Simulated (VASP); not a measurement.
**La3In: structure and properties in VASP**

How well does r2SCAN reproduce what experiment finds for La3In? The cell is relaxed first, and properties follow on it. The steps: relaxing cell and atoms (r2SCAN), single point with fields (r2SCAN), bands along the symmetry lines (r2SCAN), density of states (r2SCAN), volume scan with r2SCAN, fit for r2SCAN and vibrations at Γ (r2SCAN). The start is a cell from a database of measured crystal structures.

Calculated with VASP 6.6.1; r2SCAN; plane waves and PAW (La, In_d).

**What experiment says.**

“Interstitial anionic electrons involved superconductivity and T-linear resistivity behavior in electride La3In” (2024, arxiv:2410.10443) reports for La3In, cubic Cu3Au type, by powder X-ray diffraction (ground flux-grown single crystals): lattice constant a (cubic lattice parameter) 5.0785 ± 0.0003 Å [measurement temperature not stated; ground flux-grown crystals].

## 1. Set-up

Before any relaxation, the start is as follows. Symmetry: Pm-3m, No. 221, cubic system. The conventional cell has a = 5.085 Å, b = 5.085 Å, c = 5.085 Å, α = 90.00°, β = 90.00°, γ = 90.00°. La has 8 La at 3.60 Å and 4 In at 3.60 Å nearest. In has 12 La at 3.60 Å nearest. Farther neighbours are not listed.

Coordinates:

```xyz
4
Lattice="5.0854 0.0000 0.0000 0.0000 5.0854 0.0000 0.0000 0.0000 5.0854" Properties=species:S:1:pos:R:3 pbc="T T T"
La    0.0000    2.5427    2.5427
La    2.5427    0.0000    2.5427
La    2.5427    2.5427    0.0000
In    0.0000    0.0000    0.0000
```

## 2. Relaxing cell and atoms (r2SCAN)

Properties are meant for the cell that this level of theory prefers, so cell and atoms are relaxed first (ISIF = 3) until forces and stress are small; EDIFFG sets the threshold. r2SCAN adds the kinetic-energy density, costs more than a GGA and is run with LASPH.

The input, INCAR:

```
SYSTEM = La3In
PREC = Accurate
ENCUT = 400
EDIFF = 1E-06
NELM = 100
ISMEAR = 1
SIGMA = 0.2
LREAL = .FALSE.
ALGO = Normal
METAGGA = R2SCAN
LASPH = .TRUE.
NBANDS = 29
LORBIT = 11
LWAVE = .FALSE.
LCHARG = .FALSE.
KPAR = 4
IBRION = 2
NSW = 60
ISIF = 3
EDIFFG = -0.01
```

The input, POSCAR:

```
La3In
1.0
    5.0854000000      0.0000000000      0.0000000000
    0.0000000000      5.0854000000      0.0000000000
    0.0000000000      0.0000000000      5.0854000000
La In
3 1
Direct
    0.0000000000      0.5000000000      0.5000000000
    0.5000000000      0.0000000000      0.5000000000
    0.5000000000      0.5000000000      0.0000000000
    0.0000000000      0.0000000000      0.0000000000
```

The input, KPOINTS:

```
Automatic mesh
0
Gamma
5 5 5
0 0 0
```

The projector-augmented-wave data sets are La and In_d (PBE family, release 64).

Run with:

```sh
mpirun -np 4 vasp_std
```

The program printed:

```text
[banner, memory and clock lines left out]
running    4 mpi-ranks, on    1 nodes
 distrk:  each k-point on    1 cores,    4 groups
 distr:  one band on    1 cores,    1 groups

 POSCAR found type information on POSCAR LaIn
 POSCAR found :  2 types and       4 ions
|                                                                             |
|               ----> ADVICE to this user running VASP <----                  |
|                                                                             |
|     You enforced a specific xc type in the INCAR file but a different       |
|     [... a line on the potential file left out ...]
|     I HOPE YOU KNOW WHAT YOU ARE DOING!                                     |
|                                                                             |

 LDA part: xc-table for (None), standard interpolation
 POSCAR, INCAR and KPOINTS ok, starting setup
 FFT: planning ... GRIDC
 FFT: planning ... GRID_SOFT
 FFT: planning ... GRID
 WAVECAR not read
 entering main loop
       N       E                     dE             d eps       ncg     rms          rms(c)
DAV:   1     0.464279693567E+03    0.46428E+03   -0.14481E+04   580   0.186E+03
DAV:   2    -0.997910101192E+01   -0.47426E+03   -0.46354E+03   940   0.469E+02
DAV:   3    -0.111882892050E+03   -0.10190E+03   -0.10049E+03   868   0.296E+02
DAV:   4    -0.124004786819E+03   -0.12122E+02   -0.11689E+02  1128   0.925E+01
DAV:   5    -0.125911577104E+03   -0.19068E+01   -0.18532E+01  1152   0.345E+01    0.763E+00
DAV:   6    -0.113289134881E+03    0.12622E+02   -0.59749E+00   912   0.240E+01    0.343E+00
DAV:   7    -0.113338843777E+03   -0.49709E-01   -0.57635E-01  1144   0.671E+00    0.192E+00
DAV:   8    -0.113356825653E+03   -0.17982E-01   -0.90502E-02  1064   0.219E+00    0.359E-01
DAV:   9    -0.113358227168E+03   -0.14015E-02   -0.12495E-02  1064   0.102E+00    0.172E-01
DAV:  10    -0.113358877378E+03   -0.65021E-03   -0.25958E-03  1152   0.390E-01    0.675E-02
DAV:  11    -0.113358937902E+03   -0.60524E-04   -0.29327E-04  1128   0.134E-01    0.149E-02
DAV:  12    -0.113358940887E+03   -0.29849E-05   -0.54069E-05  1008   0.722E-02    0.131E-02
DAV:  13    -0.113358941168E+03   -0.28128E-06   -0.16861E-05  1032   0.289E-02    0.464E-03
DAV:  14    -0.113358940045E+03    0.11236E-05   -0.15691E-06   528   0.179E-02    0.354E-03
DAV:  15    -0.113358938884E+03    0.11609E-05   -0.72132E-07   440   0.134E-02    0.727E-04
DAV:  16    -0.113358939304E+03   -0.42059E-06   -0.35166E-07   440   0.125E-02
   1 F= -.11335894E+03 E0= -.11335787E+03  d E =-.113359E+03
 curvature:   0.00 expect dE= 0.000E+00 dE for cont linesearch  0.000E+00
 trial: gam= 0.00000 g(F)=  0.000E+00 g(S)=  0.117E-02 ort = 0.000E+00 (trialstep = 0.100E+01)
 search vector abs. value=  0.117E-02
 bond charge predicted
       N       E                     dE             d eps       ncg     rms          rms(c)
DAV:   1    -0.113370284568E+03   -0.11346E-01   -0.41478E-01   660   0.631E+00    0.618E-01
DAV:   2    -0.113361872584E+03    0.84120E-02   -0.37256E-02   870   0.270E+00    0.286E-01
DAV:   3    -0.113359385113E+03    0.24875E-02   -0.15280E-02   848   0.117E+00    0.139E-01
DAV:   4    -0.113359397081E+03   -0.11969E-04   -0.85327E-04  1043   0.311E-01    0.770E-02
DAV:   5    -0.113359406524E+03   -0.94427E-05   -0.17040E-04  1056   0.905E-02    0.279E-02
DAV:   6    -0.113359424382E+03   -0.17858E-04   -0.39677E-05  1040   0.533E-02    0.102E-02
DAV:   7    -0.113359427909E+03   -0.35272E-05   -0.75515E-06   856   0.212E-02    0.596E-03
DAV:   8    -0.113359433288E+03   -0.53793E-05   -0.86866E-06   920   0.211E-02    0.445E-03
DAV:   9    -0.113359433561E+03   -0.27286E-06   -0.47866E-07   430   0.116E-02
   2 F= -.11335943E+03 E0= -.11335798E+03  d E =-.494257E-03
 trial-energy change:   -0.000494  1 .order   -0.000473   -0.001170    0.000225
 step:   0.8506(harm=  0.8388)  dis= 0.00000  next Energy=  -113.359450 (dE=-0.511E-03)
 reached required accuracy - stopping structural energy minimisation
```

The job ended after 36 s (4 MPI ranks of Intel Xeon 6975P-C (Granite Rapids), shared host; peak memory 0.95 GiB).

Lines that name or quote the potential files are left out of all logs, and their timing lines are given in words.

From OUTCAR (step 2):

```text
ion  position               nearest neighbor table
   1  0.000  0.500  0.500-   2 3.60   3 3.60   4 3.60   3 3.60   4 3.60   2 3.60   4 3.60   4 3.60
                             2 3.60   3 3.60   3 3.60   2 3.60
   2  0.500  0.000  0.500-   1 3.60   3 3.60   4 3.60   3 3.60   4 3.60   1 3.60   3 3.60   3 3.60
                             1 3.60   4 3.60   4 3.60   1 3.60
   3  0.500  0.500  0.000-   1 3.60   2 3.60   4 3.60   1 3.60   2 3.60   2 3.60   4 3.60   2 3.60
                             1 3.60   4 3.60   1 3.60   4 3.60
   4  0.000  0.000  0.000-   1 3.60   2 3.60   3 3.60   1 3.60   2 3.60   1 3.60   3 3.60   1 3.60
                             2 3.60   3 3.60   2 3.60   3 3.60

  LATTYP: Found a simple cubic cell.
 ALAT       =     5.0854000000

 Subroutine GETGRP returns: Found 48 space group operations
 (whereof 48 operations were pure point group operations)

The static configuration has the point symmetry O_h .

 Found     10 irreducible k-points:

   k-points           NKPTS =     10   k-points in BZ     NKDIM =     10   number of bands    NBANDS=     29

   dimension x,y,z NGX =    36 NGY =   36 NGZ =   36
   dimension x,y,z NGXF=    72 NGYF=   72 NGZF=   72

   ENCUT  =  400.0 eV  29.40 Ry    5.42 a.u.   8.29  8.29  8.29*2*pi/ulx,y,z

   NELECT =      46.0000    total number of electrons

 k-points in reciprocal lattice and weights: Automatic mesh
   0.00000000  0.00000000  0.00000000       0.008
   0.20000000  0.00000000  0.00000000       0.048
   0.40000000  0.00000000  0.00000000       0.048
   0.20000000  0.20000000  0.00000000       0.096
   0.40000000  0.20000000  0.00000000       0.192
   0.40000000  0.40000000  0.00000000       0.096
   0.20000000  0.20000000  0.20000000       0.064
   0.40000000  0.20000000  0.20000000       0.192
   0.40000000  0.40000000  0.20000000       0.192
   0.40000000  0.40000000  0.40000000       0.064

 average (electrostatic) potential at core
       1-101.7704       2-101.7704       3-101.7704       4 -97.6830

 E-fermi :   8.3028

 k-point     1 :       0.0000    0.0000    0.0000
  band No.  band energies     occupation
    ...
     20       7.3856      2.00000
     21       7.3856      2.00000
     22       7.3856      2.00000
     23       7.4320      2.00000
     24       7.4320      2.00000
     25       9.0932     -0.00000
     26       9.0932     -0.00000
     27       9.0932     -0.00000
     28       9.9734     -0.00000
     29      10.4012     -0.00000

 k-point     2 :       0.2000    0.0000    0.0000
  band No.  band energies     occupation
    ...
     20       6.9435      2.00000
     21       7.4546      2.00000
     22       7.4546      2.00000
     23       7.4850      2.00000
     24       7.8172      2.00318
     25       9.0330     -0.00000
     26       9.0330     -0.00000
     27       9.0548     -0.00000
     28       9.8068     -0.00000
     29      10.2408     -0.00000

 k-point     3 :       0.4000    0.0000    0.0000
  band No.  band energies     occupation
    ...
     19       5.8710      2.00000
     20       6.6885      2.00000
     21       7.4276      2.00000
     22       7.4276      2.00000
     23       7.6845      2.00011
     24       8.7114     -0.01386
     25       9.4164     -0.00000
     26       9.4164     -0.00000
     27       9.4804     -0.00000
     28       9.5825     -0.00000
    ...

  Total        0.0345530      0.0345530      0.0345530      0.0000000     -0.0000000      0.0000000
  in kB        0.4236918      0.4236918      0.4236918      0.0000000     -0.0000000      0.0000000
  external PRESSURE =       0.4236918 kB  Pullay stress =       0.0000000 kB

  energy-cutoff  :      400.00
  volume of cell :      130.66
      direct lattice vectors                 reciprocal lattice vectors
     5.074368685  0.000000000  0.000000000     0.197068850  0.000000000  0.000000000
    -0.000000000  5.074368685  0.000000000    -0.000000000  0.197068850  0.000000000
    -0.000000000 -0.000000000  5.074368685    -0.000000000 -0.000000000  0.197068850

 POSITION                                       TOTAL-FORCE (eV/Angst)
 -----------------------------------------------------------------------------------
     -0.00000      2.53718      2.53718        -0.000000     -0.000000      0.000000
      2.53718     -0.00000      2.53718         0.000000      0.000000      0.000000
      2.53718      2.53718      0.00000         0.000000      0.000000      0.000000
      0.00000      0.00000      0.00000         0.000000      0.000000      0.000000
 -----------------------------------------------------------------------------------
    total drift:                                0.000000      0.000000      0.000000

  FREE ENERGIE OF THE ION-ELECTRON SYSTEM (eV)
  ---------------------------------------------------
  free  energy   TOTEN  =      -113.3594335613 eV

  energy  without entropy=     -113.3550797170  energy(sigma->0) =     -113.35798228

 reached required accuracy - stopping structural energy minimisation

 total charge
# of ion       s       p       d       f       tot
--------------------------------------------------
    1        2.024   5.592   0.897   0.084   8.597
    2        2.024   5.592   0.897   0.084   8.597
    3        2.024   5.592   0.897   0.084   8.597
    4        0.884   0.808   9.805   0.000  11.497
--------------------------------------------------
tot          6.955  17.583  12.497   0.253  37.288

[... 3 further parts left out ...]
```

CONTCAR:

```
La3In
   1.00000000000000
     5.0743686854061556    0.0000000000000000    0.0000000000000000
    -0.0000000000000000    5.0743686854061556    0.0000000000000000
    -0.0000000000000000   -0.0000000000000000    5.0743686854061556
  La              In
     3     1
Direct
     0.0000000000000000    0.5000000000000000    0.5000000000000000
     0.5000000000000000    0.0000000000000000    0.5000000000000000
     0.5000000000000000    0.5000000000000000    0.0000000000000000
     0.0000000000000000    0.0000000000000000    0.0000000000000000
```

The k-mesh is coarse for a metal. The PAW data sets were made with PBE, which is usual practice but a small mismatch for other functionals. The run keeps the 48 symmetry operations of its start, so it cannot find a distortion of lower symmetry.

The steps of the relaxation:

```csv
step,energy less that of the first step (eV),largest force (eV/Å),pressure (GPa),volume (Å³)
1,0.0000,0.0000,-0.22,131.52
2,-0.0005,0.0000,0.04,130.66
```

```csv
"conventional cell, symmetrised",before,after,change
a (Å),5.085,5.074,-0.2 %
b (Å),5.085,5.074,-0.2 %
c (Å),5.085,5.074,-0.2 %
volume (Å³/atom),32.88,32.67,-0.6 %
```

Final coordinates:

```xyz
4
Lattice="5.0744 0.0000 0.0000 0.0000 5.0744 0.0000 0.0000 0.0000 5.0744" Properties=species:S:1:pos:R:3 pbc="T T T"
La    0.0000    2.5372    2.5372
La    2.5372    0.0000    2.5372
La    2.5372    2.5372    0.0000
In    0.0000    0.0000    0.0000
```

Numbers from this step:

| Property | Result |
| --- | --- |
| electrons | 46 |
| bands | 29 |
| irreducible k-points | 10 |
| symmetry operations | 48 |
| free energy (TOTEN) | -113.3594 eV |
| energy at zero smearing | -113.3580 eV |
| Fermi energy | 8.303 eV |
| pressure | 0.04237 GPa |
| metallic | yes |
| SCF cycles over all ionic steps | 25 |

It ends with forces that vanish by symmetry and a pressure of 0.04 GPa. The volume lies -0.6 % from that of the database's start, which holds the thermal and zero-point expansion of its experiment.

(Continued in part 2 of 5.)

[Lines on the potential files, build, host, timing and source positions are cut from VASP's logs without a mark.]

[Logs are printed without paths, hosts, clocks, repeated set-up lines and the standing remarks that a program may print on its own settings, such as how far it seeks lower states.]

[Hosts, paths, dates, database ids (printed as entryN), source tags and the programs' standing remarks are cut or masked in the printed files.]

[A measured line is paired with the nearest computed mode of its activity, which favours agreement.]

[In band tables of VASP the shares of atoms and orbitals are scaled to a sum of 1 inside the atoms' spheres.]
